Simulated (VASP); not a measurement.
# Mg12B25C24 (a cell with a defect) in VASP: a series of runs

The runs below take Mg12B25C24 (a cell with a defect) through single point, with HSE06.

Program: VASP 6.6.1. These are calculated values, not measurements. Logs are shortened: lines on timing, memory, paths and dates and some standing lists are left out, and cuts for length are marked.

### 1 The cell of the first run

The cell holds a defect, 61 atoms: a = 8.528 Å, b = 8.528 Å, c = 8.298 Å, α = 90.00°, β = 90.00°, γ = 65.56°.

### 2 Single point, HSE06, collinear spin

POSCAR

```
Mg12B25C24
1.0
    4.6171364700      7.1705446600      0.0000000000
   -4.6171364700      7.1705446600      0.0000000000
    0.0000000000      0.0000000000      8.2977687400
Mg B C
12 25 24
Direct
   -0.0047225478      0.5086891492      0.1673125349
    0.5050554786     -0.0096850751      0.1673192699
   -0.0016912579      0.0122543414     -0.0041629956
    0.5019850373      0.4867964085     -0.0041794924
   -0.0054150175      0.5085390975      0.4992047307
    0.5057071206     -0.0095043696      0.4992186230
   -0.0060708387      0.0156457761      0.3374110859
    0.5063253119      0.4834336803      0.3373999327
   -0.0028115820      0.5017291217      0.8310012646
    0.5031201385     -0.0027233705      0.8310162241
    0.0031636407      0.0028624516      0.6662710025
    0.4971712203      0.4961341900      0.6662607572
    0.3153415507      0.4002860590      0.1655403029
    0.8275104233      0.9129692464      0.1665272900
    0.1849721463      0.0987318042      0.1655497177
    0.6728084364      0.5860358052      0.1665496439
    0.3990808456      0.8182791207     -0.0069603598
    0.9080992088      0.3205036305     -0.0004675140
    0.1012268759      0.6807311764     -0.0069828266
    0.5922110848      0.1785246160     -0.0004890639
    0.3156697317      0.4015270708      0.4997200388
    0.8234491129      0.9066339171      0.5004422626
    0.1846354208      0.0974844988      0.4997380794
    0.6768680101      0.5923716749      0.5004655001
    0.3811525362      0.8139943176      0.3404875051
    0.9076676405      0.3209254761      0.3323631793
    0.1191506076      0.6850280836      0.3404557478
    0.5926386400      0.1780891526      0.3323440120
    0.3143985093      0.4041851018      0.8315388310
    0.8218873185      0.9084000163      0.8322034297
    0.1859157927      0.0948361450      0.8315534277
    0.6784197422      0.5906063038      0.8322268886
    0.4062808182      0.8169221247      0.6655470148
    0.9087371703      0.3191961945      0.6660900599
    0.0940305987      0.6820811164      0.6655268187
    0.5915713609      0.1798119326      0.6660712693
    0.2501369877      0.7495325324      0.2152385045
   -0.0102706192      0.2347253048      0.1662276815
    0.4506203920      0.7203100840      0.1611473309
    0.5105806504      0.2642945032      0.1662093699
    1.0496690686      0.7787056071      0.1611220804
    0.2271503220      0.4823581447     -0.0019649508
    0.7381227223     -0.0146117511      0.0007810081
    0.2731646593      1.0166683500     -0.0019541408
    0.7621860197      0.5136310400      0.0008020500
   -0.0121988199      0.2342518078      0.4993554983
    0.4809243959      0.7243392032      0.5002296897
    0.5125060172      0.2647595444      0.4993315516
    1.0193938652      0.7746702683      0.5002102826
    0.2277216434      0.4781135469      0.3333723218
    0.7387406581     -0.0147944223      0.3321452198
    0.2725921259      1.0209007184      0.3333892149
    0.7615753230      0.5138032034      0.3321598677
   -0.0126638864      0.2324316469      0.8330661446
    0.4838615868      0.7279700844      0.8313731850
    0.5129731313      0.2665816083      0.8330437295
    1.0164350918      0.7710230797      0.8313501630
    0.2279794766      0.4845485308      0.6655570233
    0.7316856100     -0.0158712811      0.6665519903
    0.2723351299      1.0144675478      0.6655747542
    0.7686272903      0.5148802505      0.6665741864
```

INCAR.step1

```
SYSTEM = Mg12B25C24
PREC = Accurate ; ENCUT = 520
EDIFF = 1E-5 ; ISMEAR = -1
SIGMA = 0.01 ; LREAL = Auto
LASPH = .TRUE. ; NELM = 150
ALGO = Normal ; ISIF = 2
LWAVE = .TRUE. ; LCHARG = .FALSE.
ISPIN = 2 ; MAGMOM = 0 0 0 0 0 0 0 0 0 0 0 0 0 0.01 0 0.01 0.01 0.01 0.01 0.01 0.02 0.01 0.02 0.01 0.01 0.02 0.01 0.02 0.01 0 0.01 0 0.03 0 0.03 0 0.02 0.01 0 0.01 0 0 0.01 0 0.01 0 0 0 0 0 0 0 0 0 0 0 0 0 0 0 0
LORBIT = 11 ; NUPDOWN = 1.0
NBANDS = 138 ; GGA = PE
LUSENCCL = .FALSE.
```

INCAR.step2

```
SYSTEM = Mg12B25C24
PREC = Accurate ; ENCUT = 520
EDIFF = 1E-7 ; ISMEAR = -1
SIGMA = 0.01 ; LREAL = Auto
LASPH = .TRUE. ; NELM = 150
ALGO = Normal ; ISIF = 2
LWAVE = .FALSE. ; LCHARG = .FALSE.
ISPIN = 2 ; MAGMOM = 0 0 0 0 0 0 0 0 0 0 0 0 0 0.01 0 0.01 0.01 0.01 0.01 0.01 0.02 0.01 0.02 0.01 0.01 0.02 0.01 0.02 0.01 0 0.01 0 0.03 0 0.03 0 0.02 0.01 0 0.01 0 0 0.01 0 0.01 0 0 0 0 0 0 0 0 0 0 0 0 0 0 0 0
LORBIT = 11 ; NUPDOWN = 1.0
GGA = PE ; LHFCALC = .TRUE.
HFSCREEN = 0.2079 ; PRECFOCK = Fast
NBANDS = 138 ; ISTART = 1
LUSENCCL = .FALSE.
```

KPOINTS

```
regular mesh
0
G
  1 1 1
  0 0 0
```

Potentials or basis: VASP PAW PBE potentials, release 64 (Mg, B, C).

Run with:

```sh
$ cat potpaw_PBE.64/Mg/POTCAR potpaw_PBE.64/B/POTCAR potpaw_PBE.64/C/POTCAR > POTCAR
$ cp INCAR.step1 INCAR
$ mpirun -np 1 vasp_gam > vasp.out
$ cp INCAR.step2 INCAR
$ mpirun -np 1 vasp_gam > vasp.out
```

OUTCAR:

```text
SYSTEM = Mg12B25C24
   PREC = Accurate
   ENCUT = 520
   EDIFF = 1E-7
   ISMEAR = -1
   LREAL = Auto
   LASPH = .TRUE.
   NELM = 150
   ISIF = 2
   ISPIN = 2
   LORBIT = 11
   NUPDOWN = 1.0
   GGA = PE
   LHFCALC = .TRUE.
   HFSCREEN = 0.2079
   PRECFOCK = Fast
   ISTART = 1

 ion  position               nearest neighbor table
   1  0.995  0.509  0.167-  50 2.34  38 2.36  42 2.36  53 2.40  45 2.41  26 2.45  18 2.46  19 2.48
                            13 2.49  41 2.53  16 2.55  27 2.60   5 2.75   9 2.79
   2  0.505  0.990  0.167-  52 2.34  40 2.36  44 2.36  51 2.40  43 2.41  28 2.45  20 2.46  17 2.48
                            15 2.49  39 2.53  14 2.55  25 2.60   6 2.75  10 2.79
   3  0.998  0.012  0.996-  54 2.28  41 2.31  43 2.32  38 2.34  44 2.36  18 2.41  31 2.42  57 2.42
                            14 2.42  30 2.45  15 2.46  19 2.59  11 2.74   7 2.83
   4  0.502  0.487  0.996-  56 2.28  39 2.31  45 2.32  40 2.34  42 2.36  20 2.41  29 2.42  55 2.42
                            16 2.42  32 2.45  13 2.46  17 2.59  12 2.74   8 2.83
   5  0.995  0.509  0.499-  50 2.34  61 2.36  58 2.36  46 2.36  49 2.37  53 2.41  35 2.42  26 2.45
                            34 2.46  24 2.50  21 2.50  27 2.54   9 2.75   1 2.75
   6  0.506  0.990  0.499-  52 2.34  59 2.36  60 2.36  48 2.36  47 2.37  51 2.41  33 2.42  28 2.45
                            36 2.46  22 2.50  23 2.50  25 2.54  10 2.75   2 2.75
   7  0.994  0.016  0.337-  46 2.28  51 2.30  38 2.34  41 2.38  49 2.39  26 2.40  52 2.40  14 2.41
                            23 2.43  22 2.43  15 2.48  27 2.57  37 2.62  11 2.73   3 2.83
   8  0.506  0.483  0.337-  48 2.28  53 2.30  40 2.34  39 2.38  47 2.39  50 2.40  28 2.40  16 2.41
                            21 2.43  24 2.43  13 2.48  25 2.57  37 2.62  12 2.73   4 2.83
   9  0.997  0.502  0.831-  54 2.33  61 2.34  42 2.35  58 2.35  57 2.37  34 2.42  45 2.42  18 2.43
                            35 2.45  19 2.46  29 2.48  32 2.50   5 2.75   1 2.79
  10  0.503  0.997  0.831-  56 2.33  59 2.34  44 2.35  60 2.35  55 2.37  36 2.42  43 2.42  20 2.43
                            33 2.45  17 2.46  31 2.48  30 2.50   6 2.75   2 2.79
  11  0.003  0.003  0.666-  60 2.34  49 2.34  54 2.36  57 2.37  46 2.37  59 2.39  31 2.44  22 2.44
                            30 2.44  23 2.45  34 2.48  35 2.52   7 2.73   3 2.74
  12  0.497  0.496  0.666-  58 2.34  47 2.34  56 2.36  55 2.37  48 2.37  61 2.39  29 2.44  24 2.44
                            32 2.44  21 2.45  36 2.48  33 2.52   8 2.73   4 2.74
  13  0.315  0.400  0.166-  40 1.59  50 1.59  42 1.60   4 2.46   8 2.48   1 2.49
  14  0.828  0.913  0.167-  51 1.57  43 1.57  41 1.76   7 2.41   3 2.42   2 2.55
  15  0.185  0.099  0.166-  38 1.59  52 1.59  44 1.60   3 2.46   7 2.48   2 2.49
  16  0.673  0.586  0.167-  53 1.57  45 1.57  39 1.76   8 2.41   4 2.42   1 2.55
  17  0.399  0.818  0.993-  55 1.57  44 1.59  39 1.59  10 2.46   2 2.48   4 2.59
  18  0.908  0.321  1.000-  54 1.58  38 1.58  45 1.60   3 2.41   9 2.43   1 2.46
  19  0.101  0.681  0.993-  57 1.57  42 1.59  41 1.59   9 2.46   1 2.48   3 2.59
  20  0.592  0.179  1.000-  56 1.58  40 1.58  43 1.60   4 2.41  10 2.43   2 2.46
  21  0.316  0.402  0.500-  50 1.58  58 1.59  48 1.60   8 2.43  12 2.45   5 2.50
[... 38 lines left out ...]
  60  0.272  0.014  0.666-  31 1.58  23 1.59  33 1.60  11 2.34  10 2.35   6 2.36
  61  0.769  0.515  0.667-  32 1.58  24 1.59  34 1.60   9 2.34   5 2.36  12 2.39

  LATTYP: Found a base centered orthorhombic cell.
[... 312 lines left out ...]
      2     -11.7923      1.00000
      3     -11.3324      1.00000
      4     -10.8977      1.00000
      5     -10.7549      1.00000
      6     -10.6114      1.00000
[... 101 lines left out ...]
    108       8.7272      0.00000
    109       9.0842      0.00000
 Fermi energy:         4.7510915030

 spin component 2

 k-point     1 :       0.0000    0.0000    0.0000
  band No.  band energies     occupation
      1     -12.6180      1.00000
      2     -11.7742      1.00000
      3     -11.3094      1.00000
      4     -10.8828      1.00000
      5     -10.7384      1.00000
      6     -10.6045      1.00000
[... 101 lines left out ...]
    108       8.8715      0.00000
    109       9.1146      0.00000
 [bands above 109 left out]

------------------------ aborting loop because EDIFF is reached ----------------------------------------

  FORCE on cell =-STRESS in cart. coord.  units (eV):
  Direction    XX          YY          ZZ          XY          YZ          ZX
  --------------------------------------------------------------------------------------
  -------------------------------------------------------------------------------------
  Total      -24.1543497    -11.7298342     -9.9170528     -8.3184862     -0.0037792     -0.0014463
  in kB      -70.4352002    -34.2047388    -28.9185844    -24.2570901     -0.0110204     -0.0042176
  external PRESSURE =     -44.5195078 kB  Pullay stress =       0.0000000 kB

 VOLUME and BASIS-vectors are now :
 -----------------------------------------------------------------------------
  energy-cutoff  :      520.00
  volume of cell :      549.43
      direct lattice vectors                 reciprocal lattice vectors
     4.617136470  7.170544660  0.000000000     0.108292229  0.069729710 -0.000000000
    -4.617136470  7.170544660  0.000000000    -0.108292229  0.069729710  0.000000000
     0.000000000  0.000000000  8.297768740     0.000000000 -0.000000000  0.120514325

 POSITION                                       TOTAL-FORCE (eV/Angst)
 -----------------------------------------------------------------------------------
      2.24664     10.78426      1.38832         0.002851     -0.007715      0.021259
     -2.24051     10.72262      1.38838        -0.002863      0.007942      0.021270
      4.55275      7.24629      8.26323        -0.006648     -0.005262      0.014086
      0.07013      7.09010      8.26309         0.008272      0.003073      0.015188
      2.24414     10.77822      4.14229         0.000387      0.001620     -0.010641
     -2.23833     10.72859      4.14240         0.000348     -0.001756     -0.011509
[... 53 lines left out ...]
      1.19061      2.05653      5.52279         0.106062      0.024634      0.000649
      1.17158      9.20345      5.53108         0.120691     -0.008382     -0.000578
 -----------------------------------------------------------------------------------
    total drift:                               -0.004937     -0.005114     -0.002627

  FREE ENERGIE OF THE ION-ELECTRON SYSTEM (eV)
  ---------------------------------------------------
  free  energy   TOTEN  =      -465.3117803768 eV

  energy  without entropy=     -465.3117803768  energy(sigma->0) =     -465.31178038

 total charge

# of ion       s       p       d       tot
------------------------------------------
    1        0.154   0.165   0.054   0.373
    2        0.154   0.165   0.054   0.373
    3        0.157   0.187   0.062   0.406
    4        0.157   0.187   0.062   0.406
    5        0.153   0.178   0.057   0.387
    6        0.153   0.178   0.057   0.387
[... 53 lines left out ...]
   60        0.842   1.706   0.000   2.549
   61        0.842   1.699   0.000   2.541
--------------------------------------------------
tot         39.917  75.540   0.710 116.167

 magnetization (x)

# of ion       s       p       d       tot
------------------------------------------
    1       -0.000   0.001   0.002   0.003
    2       -0.000   0.001   0.002   0.003
    3        0.000   0.001   0.001   0.002
    4        0.000   0.001   0.001   0.002
    5       -0.000   0.001   0.001   0.002
    6       -0.000   0.001   0.001   0.002
[... 53 lines left out ...]
   60       -0.000  -0.003   0.000  -0.003
   61       -0.001  -0.008   0.000  -0.009
--------------------------------------------------
tot          0.036   0.334   0.013   0.383
```

It took 9 min on 1 × NVIDIA H100 80GB with 1 thread of AMD EPYC 7R13 (Zen 3), shared host; peak memory 1.5 GiB.

Results:

- Free energy: -465.3118 eV
- Pressure: -4.5 GPa
- Largest force: 0.156 eV/Å
- Net moment: 1.00 μB per cell
- Site moments: Mg +0.00; B +0.03, +0.07, +0.01, +0.02, +0.00, +0.05 (each value once); C -0.01, -0.00 (each value once) μB
- Valence electrons inside the program's atomic spheres: Mg 0.37, 0.41, 0.39, 0.40 (each value once); B 2.02, 1.95, 2.03, 2.04, 2.01, 1.83 (each value once); C 2.55, 2.50, 2.54, 2.53, 2.56 (each value once)

Forces in eV/Å, atoms in the order of the input:
```
Mg   0.003 -0.008  0.021
Mg  -0.003  0.008  0.021
Mg  -0.007 -0.005  0.014
Mg   0.008  0.003  0.015
Mg   0.000  0.002 -0.011
Mg   0.000 -0.002 -0.012
Mg   0.007 -0.003  0.012
Mg  -0.004  0.002  0.012
Mg   0.003 -0.003 -0.002
Mg  -0.002  0.004 -0.003
Mg  -0.004 -0.011 -0.012
Mg   0.003  0.012 -0.012
B    0.105  0.037  0.044
B   -0.022 -0.046  0.005
B   -0.105 -0.037  0.046
B    0.020  0.046  0.004
B   -0.071  0.079 -0.044
B   -0.103  0.009  0.029
B    0.069 -0.079 -0.044
B    0.104 -0.010  0.030
B    0.088  0.042 -0.004
B    0.104  0.017 -0.007
B   -0.088 -0.041 -0.004
B   -0.104 -0.017 -0.009
B   -0.042 -0.071  0.040
B   -0.094  0.028 -0.002
B    0.043  0.071  0.043
B    0.095 -0.026 -0.002
B    0.079  0.043 -0.002
B    0.088  0.025 -0.002
B   -0.079 -0.044 -0.002
B   -0.088 -0.023 -0.003
B   -0.033 -0.026 -0.025
B   -0.096  0.000 -0.022
B    0.033  0.027 -0.025
B    0.096  0.001 -0.023
B    0.001  0.000  0.121
C    0.104  0.019 -0.018
C   -0.045  0.011 -0.116
C   -0.105 -0.022 -0.019
C    0.042 -0.007 -0.116
C   -0.149  0.004 -0.017
C   -0.138  0.015  0.003
C    0.148 -0.006 -0.019
C    0.136 -0.015  0.002
C    0.103  0.006  0.027
C    0.120  0.043  0.075
C   -0.106 -0.008  0.026
C   -0.123 -0.039  0.075
C   -0.057  0.044 -0.046
C   -0.131  0.025  0.004
C    0.057 -0.047 -0.043
C    0.132 -0.026  0.002
C    0.154  0.000 -0.022
C    0.077 -0.011  0.019
C   -0.155 -0.002 -0.016
C   -0.074  0.010  0.016
C   -0.105 -0.023 -0.003
C   -0.116  0.009 -0.002
C    0.106  0.025  0.001
C    0.121 -0.008 -0.001
```

Caveat: the k points lie up to 0.81 Å⁻¹ apart, too coarse for converged energies, forces and pressures; the PAW data sets were made with another functional, which shifts forces and pressure a little; the total moment is fixed, so each spin has its own Fermi level and the state may be an excited one.

(Continued in part 2 of 2.)
